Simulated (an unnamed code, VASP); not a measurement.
# B (Boron): VASP beside the unnamed code

Wanted: the spread between two codes on one cell, functional and k mesh. The cell is taken from a series of runs on this material, whose earlier steps may have relaxed, scaled, displaced or heated it; both programs get it as it stands.

Method: plane waves, with VASP 6.6.1 beside it; PBE0, in the unnamed code.

### 1. Set-up

Symmetry: R-3m, No. 166, trigonal system. The conventional cell has a = 4.918 Å, b = 4.918 Å, c = 12.581 Å, α = 90.00°, β = 90.00°, γ = 120.00°. Nearest to B lie 6 B at 1.67 to 1.81 Å. Nearest to B lie 5 B at 1.79 to 1.81 Å.

### 2. The unnamed code: single point, PBE0

The unnamed code runs on its default PAW (the set named soft_2) files.

With cell and atoms fixed, the geometry can't cause a difference; cores, projectors, grids and the points listed under the comparison can.

input.yaml reads:

```yaml
crystal:
  lattice:
    - [2.45895, 1.4196754444, 4.1935]
    - [-2.45895, 1.4196754444, 4.1935]
    - [0.0, -2.8393508888, 4.1935]
  atoms:
    - { symbol: B, position: [0.01019, 0.65361, 0.01019] }
    - { symbol: B, position: [0.01019, 0.01019, 0.65361] }
    - { symbol: B, position: [0.65361, 0.01019, 0.01019] }
    - { symbol: B, position: [0.98981, 0.34639, 0.98981] }
    - { symbol: B, position: [0.34639, 0.98981, 0.98981] }
    - { symbol: B, position: [0.98981, 0.98981, 0.34639] }
    - { symbol: B, position: [0.22118, 0.6306, 0.22118] }
    - { symbol: B, position: [0.22118, 0.22118, 0.6306] }
    - { symbol: B, position: [0.6306, 0.22118, 0.22118] }
    - { symbol: B, position: [0.77882, 0.3694, 0.77882] }
    - { symbol: B, position: [0.3694, 0.77882, 0.77882] }
    - { symbol: B, position: [0.77882, 0.77882, 0.3694] }
kpoints:
  mp_grid: { grid: [4, 4, 4] }
  band_path:
    path:
      - [0.0, 0.0, 0.0]
      - [0.5, 0.5, 0.5]
      - [0.75692626, 0.24307374, 0.5]
      - [0.5, -0.24307374, 0.24307374]
      - [0.5, 0.0, 0.0]
      - [0.37153687, -0.37153687, 0.0]
      - [0.62846313, 0.0, 0.37153687]
      - [0.5, 0.0, 0.5]
      - [0.1, 0.1, 0.1]
    npoints: 1
hamiltonian:
  xc: pbe0
scf:
  occupations: { method: fixed }
  n_extra_bands: 8
output:
  eigenvalues: true
```

Command:

```console
dft run input.yaml --threads 3 --pin off --max-ram 64512MiB --backend cuda --devices 1 --max-vram 24GiB --events-out ev --progress --plain --runs-dir out
```

Numbers of over 12 decimals in the logs are rounded to 6 here.

Output:

```text
scf.n_extra_bands = 8 over 18 filled bands (N_el = 36.0): the run solves 26 bands
GPUs: using 1 of 1 available (devices: 1).
Engine: dft, x86_64-unknown-linux-gnu
Pseudopotentials: kind: paw
Pseudopotential: B, paw, valence charge 3, recommended cutoff 420 eV (normal), B.paw
Functional definition: PBE0
  parameter a = 0.25
  parameter kappa = 0.804
  parameter beta = 0.066725
  exchange = (1 - a)*pbe_x(kappa = kappa, mu = beta*pi^2/3) + a*exact_x
  correlation = pbe_c(beta = beta)
davidson cushion auto → on  (no smearing: the cushion is to keep the highest requested band from converging to the state above it; pin scf.eigensolver.cushion to override)
device memory: the entry about to start is reckoned to put 0.9 GiB on a device that reports 67.5 GiB free (of which the cap on the GPU budget leaves the run 24.0 GiB)
GPU FFT provider: cuFFT
GPU libraries: cuBLAS 13.8.2, cuFFT 12.4.0, cuSOLVER 12.3.4
Crystal: 12 atoms, lattice volume = 87.835 Å³
Basis set: ecut = 420 eV, 1731 PW (Γ)
Bands: 26, of which v1, the nominal top of the filled ones, is band 18 counted from 1 (17 counted from 0)
Symmetry: 12 space group operations
Space group: R-3m (ITA 166), of the structure as read, at distance tolerance 4.4e-5 Å
k-points: 13 of 64
Non-local potential: B, projectors of the file, l = 0: 2, l = 1: 2, l = 2: 1
PAW form: soft (Blöchl's): semilocal exchange-correlation on the pseudo side does not see the compensation charge
PAW frozen core: B, regenerated for the run's functional, and the local potential with it (the file was generated under x = pbe(κ = 0.804, μ = 0.219515), c = pbe(β = 0.066725))
PAW one-centre angular grid: B, 110 points (default); XC on 64 Gauss nodes
Initial density: superposition of atomic densities (neutral atoms: chi_scale 0, normalization atom), corrected by the library's trained network
Initial wavefunctions: pseudopotential atomic-orbital guess
GPU buffer pool allocated for 46656 grid points (all kernels)
GPU transforms: local potential and band sums: pruned to the plane-wave sphere, on 36×36×36
Functional: x = pbe(κ = 0.804, μ = 0.219515), c = pbe(β = 0.066725), warm-up for x = 0.75 pbe(κ = 0.804, μ = 0.219515) + 0.25 exact, c = pbe(β = 0.066725)
SCF iter   1: F=—  HF=-1870.942819 eV  |F-HF|=—  |Δ(HF+E_count)|=         —  Δρ=6.64e-3  dr2=3.56e-2  ethr=1.77e-3  ⟨swp⟩=6.5  Hψ=1824  notcnv=0
preconditioner: auto → none  [insulator: Δε(μ)=1.492 eV  Ē_g=11.014 eV  n_scr=14 (ndim 8)  ℏωp=23.8 eV  f_vac=0.000]
SCF iter   2: F=—  HF=-1870.934002 eV  |F-HF|=—  |Δ(HF+E_count)|=   8.82e-3  Δρ=2.87e-3  dr2=4.34e-3  ethr=9.88e-5  ⟨swp⟩=3.4  Hψ=868  notcnv=0
SCF iter   3: F=—  HF=-1870.934211 eV  |F-HF|=—  |Δ(HF+E_count)|=   2.09e-4  Δρ=6.89e-4  dr2=5.50e-4  ethr=1.21e-5  ⟨swp⟩=3.2  Hψ=914  notcnv=0
iter 4 solved again at ethr=1.21e-7 eV; its pass at ethr=1.53e-6 eV (dr2=4.35e-5 eV) is discarded
SCF iter   4: F=-1870.934172 eV  HF=-1870.934172 eV  |F-HF|=4.26e-7  |Δ(HF+E_count)|=   3.90e-5  Δρ=2.81e-4  dr2=4.39e-5  ethr=1.21e-7  ⟨swp⟩=2.5  Hψ=1745  notcnv=0
SCF 1 stopped early in 4 iterations: F = -1870.934172 eV  dr2 = 4.39e-5
  greatest PAW one-centre occupation: 0.547 electrons in one spin orbital (limit 2), on the B atom at site 4 (counted from 0), in its partial waves of l = 0
device memory: the entry about to start is reckoned to put 1.4 GiB (of the 1.5 GiB reckoned in all, the device holds 0.1 GiB already) on a device that reports 67.4 GiB free (of which the cap on the GPU budget leaves the run 23.9 GiB)
GPU FFT provider: cuFFT
GPU libraries: cuBLAS 13.8.2, cuFFT 12.4.0, cuSOLVER 12.3.4
Initial density: handed on by an earlier stage of this run
Initial wavefunctions: those handed on with the density
GPU buffer pool allocated for 46656 grid points (all kernels)
GPU transforms: local potential and band sums: pruned to the plane-wave sphere, on 36×36×36
Functional: x = 0.75 pbe(κ = 0.804, μ = 0.219515) + 0.25 exact, c = pbe(β = 0.066725)
Exchange kernel: α = 0.2500, full range, Wigner–Seitz truncation, v(0) = 10958.6185 eV·Å³, q-mesh 4×4×4, nearest image of the exchange supercell L = 19.67 Å, pair-density grid 20×20×20, without the augmentation charges, whose exchange is taken in its separable form by FFT convolution over the k-point mesh (sized by the pseudopotential files, 27×27×30 at the most), smooth part of the exact exchange by density-matrix convolution in up to 1.36 GiB of GPU memory as planned if the GPU has room (build and FFT work areas not counted)
Frozen-core exchange: fock
SCF iter   1: F=—  HF=-1872.859546 eV  |F-HF|=—  |Δ(HF+E_count)|=         —  Δρ=5.09e-3  dr2=1.64e-2  ethr=1.22e-6  ⟨swp⟩=7.5  Hψ=1884  notcnv=0
preconditioner: auto → none  [insulator: Δε(μ)=2.617 eV  Ē_g=13.467 eV  n_scr=14 (ndim 8)  ℏωp=23.8 eV  f_vac=0.000]
SCF iter   2: F=—  HF=-1872.852781 eV  |F-HF|=—  |Δ(HF+E_count)|=   6.77e-3  Δρ=2.21e-3  dr2=3.56e-3  ethr=1.22e-6  ⟨swp⟩=4.8  Hψ=1302  notcnv=0
SCF iter   3: F=—  HF=-1872.863938 eV  |F-HF|=—  |Δ(HF+E_count)|=   1.12e-2  Δρ=1.06e-3  dr2=9.00e-4  ethr=1.22e-6  ⟨swp⟩=4.4  Hψ=1214  notcnv=0
SCF iter   4: F=—  HF=-1872.863589 eV  |F-HF|=—  |Δ(HF+E_count)|=   3.49e-4  Δρ=1.40e-4  dr2=5.28e-5  ethr=1.22e-6  ⟨swp⟩=3.5  Hψ=1002  notcnv=0
SCF iter   5: F=—  HF=-1872.863862 eV  |F-HF|=—  |Δ(HF+E_count)|=   2.74e-4  Δρ=1.35e-4  dr2=2.02e-5  ethr=3.02e-8  ⟨swp⟩=4.7  Hψ=1221  notcnv=0
SCF iter   6: F=-1872.863855 eV  HF=-1872.863855 eV  |F-HF|=4.02e-7  |Δ(HF+E_count)|=   7.07e-6  Δρ=1.55e-5  dr2=2.18e-6  ethr=3.02e-8  ⟨swp⟩=3.0  Hψ=997  notcnv=0
SCF 2 stopped early in 6 iterations: F = -1872.863855 eV  dr2 = 2.18e-6
  greatest PAW one-centre occupation: 0.548 electrons in one spin orbital (limit 2), on the B atom at site 4 (counted from 0), in its partial waves of l = 0
hybrid outer 1: dexx = +1.403e-2 eV, tail = 1.72e-5 eV
GPU FFT provider: cuFFT
GPU libraries: cuBLAS 13.8.2, cuFFT 12.4.0, cuSOLVER 12.3.4
GPU buffer pool allocated for 46656 grid points (all kernels)
GPU transforms: local potential and band sums: pruned to the plane-wave sphere, on 36×36×36
Exchange kernel: α = 0.2500, full range, Wigner–Seitz truncation, v(0) = 10958.6185 eV·Å³, q-mesh 4×4×4, nearest image of the exchange supercell L = 19.67 Å, pair-density grid 20×20×20, without the augmentation charges, whose exchange is taken in its separable form by FFT convolution over the k-point mesh (sized by the pseudopotential files, 27×27×30 at the most), smooth part of the exact exchange by density-matrix convolution in up to 1.36 GiB of GPU memory as planned if the GPU has room (build and FFT work areas not counted)
Frozen-core exchange: fock
SCF iter   1: F=—  HF=-1872.863820 eV  |F-HF|=—  |Δ(HF+E_count)|=         —  Δρ=1.61e-5  dr2=1.51e-7  ethr=2.39e-7  ⟨swp⟩=3.2  Hψ=832  notcnv=0
preconditioner: auto → none  [insulator: Δε(μ)=2.676 eV  Ē_g=13.469 eV  n_scr=14 (ndim 8)  ℏωp=23.8 eV  f_vac=0.000]
iter 2 solved again at ethr=3.39e-11 eV; its pass at ethr=3.40e-10 eV (dr2=1.22e-8 eV) is discarded
SCF iter   2: F=-1872.863820 eV  HF=-1872.863820 eV  |F-HF|=3.67e-9  |Δ(HF+E_count)|=   5.19e-8  Δρ=6.58e-6  dr2=4.06e-8  ethr=3.39e-11  ⟨swp⟩=2.0  Hψ=1933  notcnv=0
SCF 3 converged in 2 iterations: F = -1872.863820 eV  dr2 = 4.06e-8
  greatest PAW one-centre occupation: 0.548 electrons in one spin orbital (limit 2), on the B atom at site 2 (counted from 0), in its partial waves of l = 0
hybrid outer 2: dexx = +2.458e-7 eV, tail = 8.86e-8 eV, Δε = 1.07e-3 eV (about 8.46e-5 eV left of the loop's levels)
device memory: the entry about to start is reckoned to put 0.6 GiB on a device that reports 67.6 GiB free (of which the cap on the GPU budget leaves the run 24.0 GiB)
NSCF: frozen V_eff on 9 k-points, pencils in batches of 32, up to order 116
hybrid SCF converged: 2 outer / 8 inner (+4 warm-up), last move |dexx| = 2.46e-7 eV, tail = 8.86e-8 eV
Stability not checked: this state was not tested for a lower state beside it, because the functional holds exact exchange (a hybrid, or Hartree-Fock), whose exchange loop this test does not read (fock_operator; see scf.lower_state_search)
Free energy (F): -1872.863820 eV
Frozen-core exchange: fock
Harris-Foulkes:  -1872.863820 eV  (|F-HF|=3.67e-9)
Internal energy: -1872.863820 eV  (E = F + TS)
E sigma→0 (E₀):  -1872.863820 eV
Fermi energy:    8.321782 eV
--- Per-component energies (eV) ---
  E_band       = 35.545449
  E_kinetic    = 593.357488
  E_local      = -364.200355  (includes V_loc(G=0)·N_el)
  E_nonlocal   = 132.144496
  E_hartree    = 110.648272
  E_xc         = -302.770712
  E_vxc        = -359.436228  (∫ρ·V_xc dr)
  E_exx        = -78.790201  (= α·E_x^exact, valence–valence)
  E_paw        = -951.121474  (= ΣΔE_a)
  E_vpaw       = -30.036560  (= ΣTr[D̂ρ^β])
  E_aug_tail   = -0.000031  (compensation charges beyond the density's cutoff)
  E_ewald      = -1011.978030
  E_core_change = -0.153273  (= ΣΔE_core)
  E_smearing   = -0.000000  (= −TS)
  E_closure    = 0.000000  (closes the sum)
  Σ components = -1872.863820   (vs F -1872.863820, Δ=0.00e0)
--- Band table (eV; the first three rows and the last of 13) ---
  k-point 0: bands = [... 14 lower, 6.7297, 7.0812, 7.0812, 7.9122, 10.9980, 14.5666, 14.5666, 14.6348, ... 4 higher]
  k-point 1: bands = [... 14 lower, 5.5354, 5.9075, 6.4439, 7.3127, 11.6632, 13.0721, 13.8010, 14.9242, ... 4 higher]
  k-point 2: bands = [... 14 lower, 5.3365, 6.0432, 6.4289, 7.3487, 11.5464, 13.0410, 13.4525, 14.6857, ... 4 higher]
  k-point 12: bands = [... 14 lower, 5.0140, 6.2525, 6.2525, 8.3218, 12.3280, 12.4965, 12.4965, 14.9858, ... 4 higher]
```

It took 17 s on 1 × NVIDIA H100 80GB HBM3 (shared by up to 3 runs) with 3 threads of AMD EPYC 7R13 (Zen 3), shared host.

(Part 1 of 2 ends here.)

[Lines on the potential files, build, host, timing and source positions are cut from VASP's logs without a mark.]

[Logs are printed without paths, hosts, clocks, repeated set-up lines and the standing remarks that a program may print on its own settings, such as how far it seeks lower states.]

[Hosts, paths, dates, database ids (printed as entryN), source tags and the programs' standing remarks are cut or masked in the printed files.]

[VASP runs that did not converge can be left out without a line of their own.]
